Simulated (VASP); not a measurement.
# CdHgSe2 (P-4m2) in VASP: single point with HSE06

Aim: the single point of CdHgSe2 with HSE06.

Program: VASP 6.6.1. These are calculated values, not measurements. Logs are shortened: lines on timing, memory, paths and dates and some standing lists are left out, and cuts for length are marked.

## (1) The cell of the first run

Symmetry: P-4m2, No. 115, tetragonal system. Conventional cell: a = 4.364 Å, b = 4.364 Å, c = 6.159 Å, α = 90.00°, β = 90.00°, γ = 90.00°. Cd (site symmetry -4m2) has 4 Se at 2.66 Å within 3.5 Å. Hg (site symmetry -4m2) has 4 Se at 2.68 Å within 3.5 Å. Within 3.5 Å of Se (site symmetry 2mm) lie 2 Cd at 2.66 Å and 2 Hg at 2.68 Å.

## (2) Single point, HSE06

POSCAR

```
CdHgSe2
1.0
    4.3642250000      0.0000000000      0.0000000000
    0.0000000000      4.3642250000      0.0000000000
    0.0000000000      0.0000000000      6.1592420000
Cd Hg Se
1 1 2
Direct
    0.5000000000      0.5000000000      0.5000000000
    0.0000000000      0.0000000000      0.0000000000
    0.0000000000      0.5000000000      0.2530090000
    0.5000000000      0.0000000000      0.7469910000
```

INCAR.step1

```
SYSTEM = CdHgSe2
ALGO = Normal ; EDIFF = 1E-5
ENCUT = 400 ; GGA = PE
GGA_COMPAT = .FALSE. ; ISIF = 2
ISMEAR = 0 ; LASPH = .TRUE.
LCHARG = .FALSE. ; LREAL = .FALSE.
LWAVE = .TRUE. ; NBANDS = 26
NELM = 120 ; PREC = Accurate
SIGMA = 0.01
```

INCAR.step2

```
SYSTEM = CdHgSe2
ALGO = Normal ; EDIFF = 1E-6
ENCUT = 400 ; GGA = PE
GGA_COMPAT = .FALSE. ; HFSCREEN = 0.2079
ISIF = 2 ; ISMEAR = 0
ISTART = 1 ; LASPH = .TRUE.
LCHARG = .FALSE. ; LHFCALC = .TRUE.
LREAL = .FALSE. ; LWAVE = .FALSE.
NBANDS = 26 ; NELM = 120
PREC = Accurate ; PRECFOCK = Normal
SIGMA = 0.01
```

KPOINTS

```
k-points
0
G
  2 2 2
  0 0 0
```

Potentials or basis: VASP PAW PBE potentials, release 64 (Cd, Hg, Se).

Run with:

```console
$ cat potpaw_PBE.64/Cd/POTCAR potpaw_PBE.64/Hg/POTCAR potpaw_PBE.64/Se/POTCAR > POTCAR
$ cp INCAR.step1 INCAR
$ mpirun -np 1 vasp_std > vasp.out
$ cp INCAR.step2 INCAR
$ mpirun -np 1 vasp_std > vasp.out
```

OUTCAR:

```text
SYSTEM = CdHgSe2
   EDIFF = 1E-6
   ENCUT = 400
   GGA = PE
   HFSCREEN = 0.2079
   ISIF = 2
   ISMEAR = 0
   ISTART = 1
   LASPH = .TRUE.
   LHFCALC = .TRUE.
   LREAL = .FALSE.
   NELM = 120
   PREC = Accurate
   PRECFOCK = Normal

 ion  position               nearest neighbor table
   1  0.500  0.500  0.500-   3 2.66   4 2.66   4 2.66   3 2.66
   2  0.000  0.000  0.000-   3 2.68   4 2.68   3 2.68   4 2.68
   3  0.000  0.500  0.253-   1 2.66   1 2.66   2 2.68   2 2.68
   4  0.500  0.000  0.747-   1 2.66   1 2.66   2 2.68   2 2.68

  LATTYP: Found a simple tetragonal cell.
 ALAT       =     4.3642250000
 C/A-ratio  =     1.4113025795

  Lattice vectors:

 A1 = (   4.3642250000,   0.0000000000,   0.0000000000)
 A2 = (   0.0000000000,   4.3642250000,   0.0000000000)
 A3 = (   0.0000000000,   0.0000000000,   6.1592420000)

Analysis of symmetry for initial positions (statically):
=====================================================================
 Subroutine PRICEL returns:
 Original cell was already a primitive cell.

 Routine SETGRP: Setting up the symmetry group for a
 simple tetragonal supercell.

 Subroutine GETGRP returns: Found  8 space group operations
 (whereof  8 operations were pure point group operations)
 out of a pool of 16 trial point group operations.

The static configuration has the point symmetry D_2d.

Analysis of symmetry for dynamics (positions and initial velocities):
=====================================================================
 Subroutine PRICEL returns:
 Original cell was already a primitive cell.

 Routine SETGRP: Setting up the symmetry group for a
 simple tetragonal supercell.

 Subroutine GETGRP returns: Found  8 space group operations
 (whereof  8 operations were pure point group operations)
 out of a pool of 16 trial point group operations.

The dynamic configuration has the point symmetry D_2d.

 Subroutine INISYM returns: Found  8 space group operations
 (whereof  8 operations are pure point group operations),
 and found     1 'primitive' translations

----------------------------------------------------------------------------------------

                                     Primitive cell

  volume of cell :     117.3118

  direct lattice vectors                    reciprocal lattice vectors
     4.364225000  0.000000000  0.000000000     0.229135757  0.000000000  0.000000000
     0.000000000  4.364225000  0.000000000     0.000000000  0.229135757  0.000000000
     0.000000000  0.000000000  6.159242000     0.000000000  0.000000000  0.162357641

  length of vectors
[... 78 lines left out ...]
   NELECT =      36.0000    total number of electrons
   NUPDOWN=      -1.0000    fix difference up-down
   EMIN   =  10.00;   EMAX   =-10.00  energy-range for DOS
   EFERMI =   0.00;   METHOD = LEGACY
   ISMEAR =     0;   SIGMA  =   0.01  broadening in eV -4-tet -1-fermi 0-gaus
   EFERMI_NEDOS =   21; number of points for ismear=-14 and -15
   IALGO  =     38    algorithm
   IMIX   =      1    mixing-type and parameters
     AMIX     =   0.40;   BMIX     =  1.00
     AMIX_MAG =   1.60;   BMIX_MAG =  1.00
  volume/ion in A,a.u.               =      29.33       197.91
  Fermi-wavevector in a.u.,A,eV,Ry     =   1.104236  2.086703 16.590083  1.219337
  Thomas-Fermi vector in A             =   2.240706
   LORBIT       =      0    0 simple, 1 ext, 2 COOP (PROOUT), +10 PAW based schemes
   GGA     = PE    functional components
   LHFCALC =     T    Hartree Fock is set to
   PRECFOCK=normal    Normal, Fast or Accurate (Low or Medium for compatibility)
   ENCUT4O =  -1.0   cutoff for four orbital integrals eV
   NKREDX  =     1    reduce k-point grid by
   NKREDY  =     1    reduce k-point grid by
   NKREDZ  =     1    reduce k-point grid by
   AEXX    =    0.2500 exact exchange contribution
   HFSCREEN=    0.2079 screening length (either q_TF or 0.3 A-1)
   HFSCREENC=   0.2079 screening length for correlation (either q_TF or 0.3 A-1)
   ENCUTFOCK=  -1.0 apply spherical cutoff to Coloumb kernel
   IVDW    =     0    specifies the selected vdW correction
   LEPSILON=     F    determine dielectric tensor
   LRPA    =     F    only Hartree local field effects (RPA)
 non-spin polarized calculation
 Gauss-broadening in eV      SIGMA  =   0.01
  energy-cutoff  :      400.00
  volume of cell :      117.31
 maximum number of plane-waves:      2172
  NGX = 24; NGY = 24; NGZ = 32

 number of electron      35.9999975 magnetization

 Free energy of the ion-electron system (eV)
  ---------------------------------------------------
  ext. energy  EPLUGINS =         0.00000000
  ---------------------------------------------------
  free energy    TOTEN  =       -11.39015180 eV

  energy without entropy =      -11.39015180  energy(sigma->0) =      -11.39015180

 E-fermi :   0.5615     XC(G=0):  -7.2596

 val. band max:        0.5135550646   @ k =   0.0000   0.0000   0.0000
 cond. band min:       1.1643061350   @ k =   0.0000   0.0000   0.0000
 fundamental gap:      0.6507510704
 Fermi energy:         0.5615416493

 k-point     1 :       0.0000    0.0000    0.0000
  band No.  band energies     occupation
      1     -13.3227      2.00000
      2     -12.7547      2.00000
      3      -8.8096      2.00000
      4      -8.8096      2.00000
      5      -8.6522      2.00000
      6      -8.6147      2.00000
[... 163 lines left out ...]
     25       8.8773      0.00000
     26       9.0544      0.00000

------------------------ aborting loop because EDIFF is reached ----------------------------------------

  FORCE on cell =-STRESS in cart. coord.  units (eV):
  Direction    XX          YY          ZZ          XY          YZ          ZX
  --------------------------------------------------------------------------------------
  -------------------------------------------------------------------------------------
  Total        0.9863159      0.9863159     -0.1971434      0.0000000      0.0000000     -0.0000000
  in kB       13.4705418     13.4705418     -2.6924730      0.0000000      0.0000000     -0.0000000
  external PRESSURE =       8.0828702 kB  Pullay stress =       0.0000000 kB

 VOLUME and BASIS-vectors are now :
 -----------------------------------------------------------------------------
  energy-cutoff  :      400.00
  volume of cell :      117.31
      direct lattice vectors                 reciprocal lattice vectors
     4.364225000  0.000000000  0.000000000     0.229135757  0.000000000  0.000000000
     0.000000000  4.364225000  0.000000000     0.000000000  0.229135757  0.000000000
     0.000000000  0.000000000  6.159242000     0.000000000  0.000000000  0.162357641

 POSITION                                       TOTAL-FORCE (eV/Angst)
 -----------------------------------------------------------------------------------
      2.18211      2.18211      3.07962         0.000000      0.000000      0.000000
      0.00000      0.00000      0.00000        -0.000000     -0.000000      0.000000
      0.00000      2.18211      1.55834        -0.000000     -0.000000      0.050118
      2.18211      0.00000      4.60090         0.000000     -0.000000     -0.050118
 -----------------------------------------------------------------------------------
    total drift:                               -0.000008     -0.000001     -0.000007

  FREE ENERGIE OF THE ION-ELECTRON SYSTEM (eV)
  ---------------------------------------------------
  free  energy   TOTEN  =       -11.3901517970 eV

  energy  without entropy=      -11.3901517970  energy(sigma->0) =      -11.39015180
```

It took 7.7 min on 1 thread of Intel Xeon 8481C, shared host; peak memory 0.3 GiB.

Results:

| Item | Value |
| --- | --- |
| Free energy | -11.3902 eV |
| Pressure | 0.8 GPa |
| Largest force | 0.050 eV/Å |
| Band gap on the k mesh | 0.65 eV |

Forces on the atoms (eV/Å):
```
Cd   0.000  0.000  0.000
Hg   0.000  0.000  0.000
Se   0.000  0.000  0.050
Se   0.000  0.000 -0.050
```

Levels at points of the mesh, in eV from the valence-band top:
| k point | band 14 | band 15 | band 16 | band 17 | band 18 | band 19 | band 20 | band 21 | band 22 | band 23 |
| --- | --- | --- | --- | --- | --- | --- | --- | --- | --- | --- |
| (0.00, 0.00, 0.00) | -2.15 | -2.15 | -0.05 | -0.05 | 0.00 | 0.65 | 3.95 | 4.23 | 6.64 | 6.64 |
| (0.50, 0.00, 0.00) | -3.76 | -2.28 | -2.16 | -1.08 | -0.82 | 3.65 | 4.47 | 6.58 | 6.70 | 7.03 |
| (0.50, 0.50, 0.00) | -4.32 | -2.12 | -2.07 | -2.07 | -1.96 | 3.55 | 3.89 | 3.89 | 4.70 | 9.67 |
| (0.00, 0.00, 0.50) | -2.46 | -1.38 | -1.38 | -1.03 | -1.03 | 3.36 | 3.91 | 4.71 | 5.03 | 8.39 |
| (0.50, 0.00, 0.50) | -4.73 | -1.08 | -0.91 | -0.78 | -0.77 | 2.16 | 3.11 | 7.19 | 7.21 | 7.31 |
| (0.50, 0.50, 0.50) | -4.37 | -2.43 | -2.43 | -2.40 | -2.30 | 4.75 | 5.80 | 6.04 | 6.04 | 7.23 |

Caveat: the k points lie up to 0.72 Å⁻¹ apart; the PAW data sets were made with another functional, which shifts forces and pressure a little; spin-orbit coupling is left out, which moves the levels of the heavy elements.
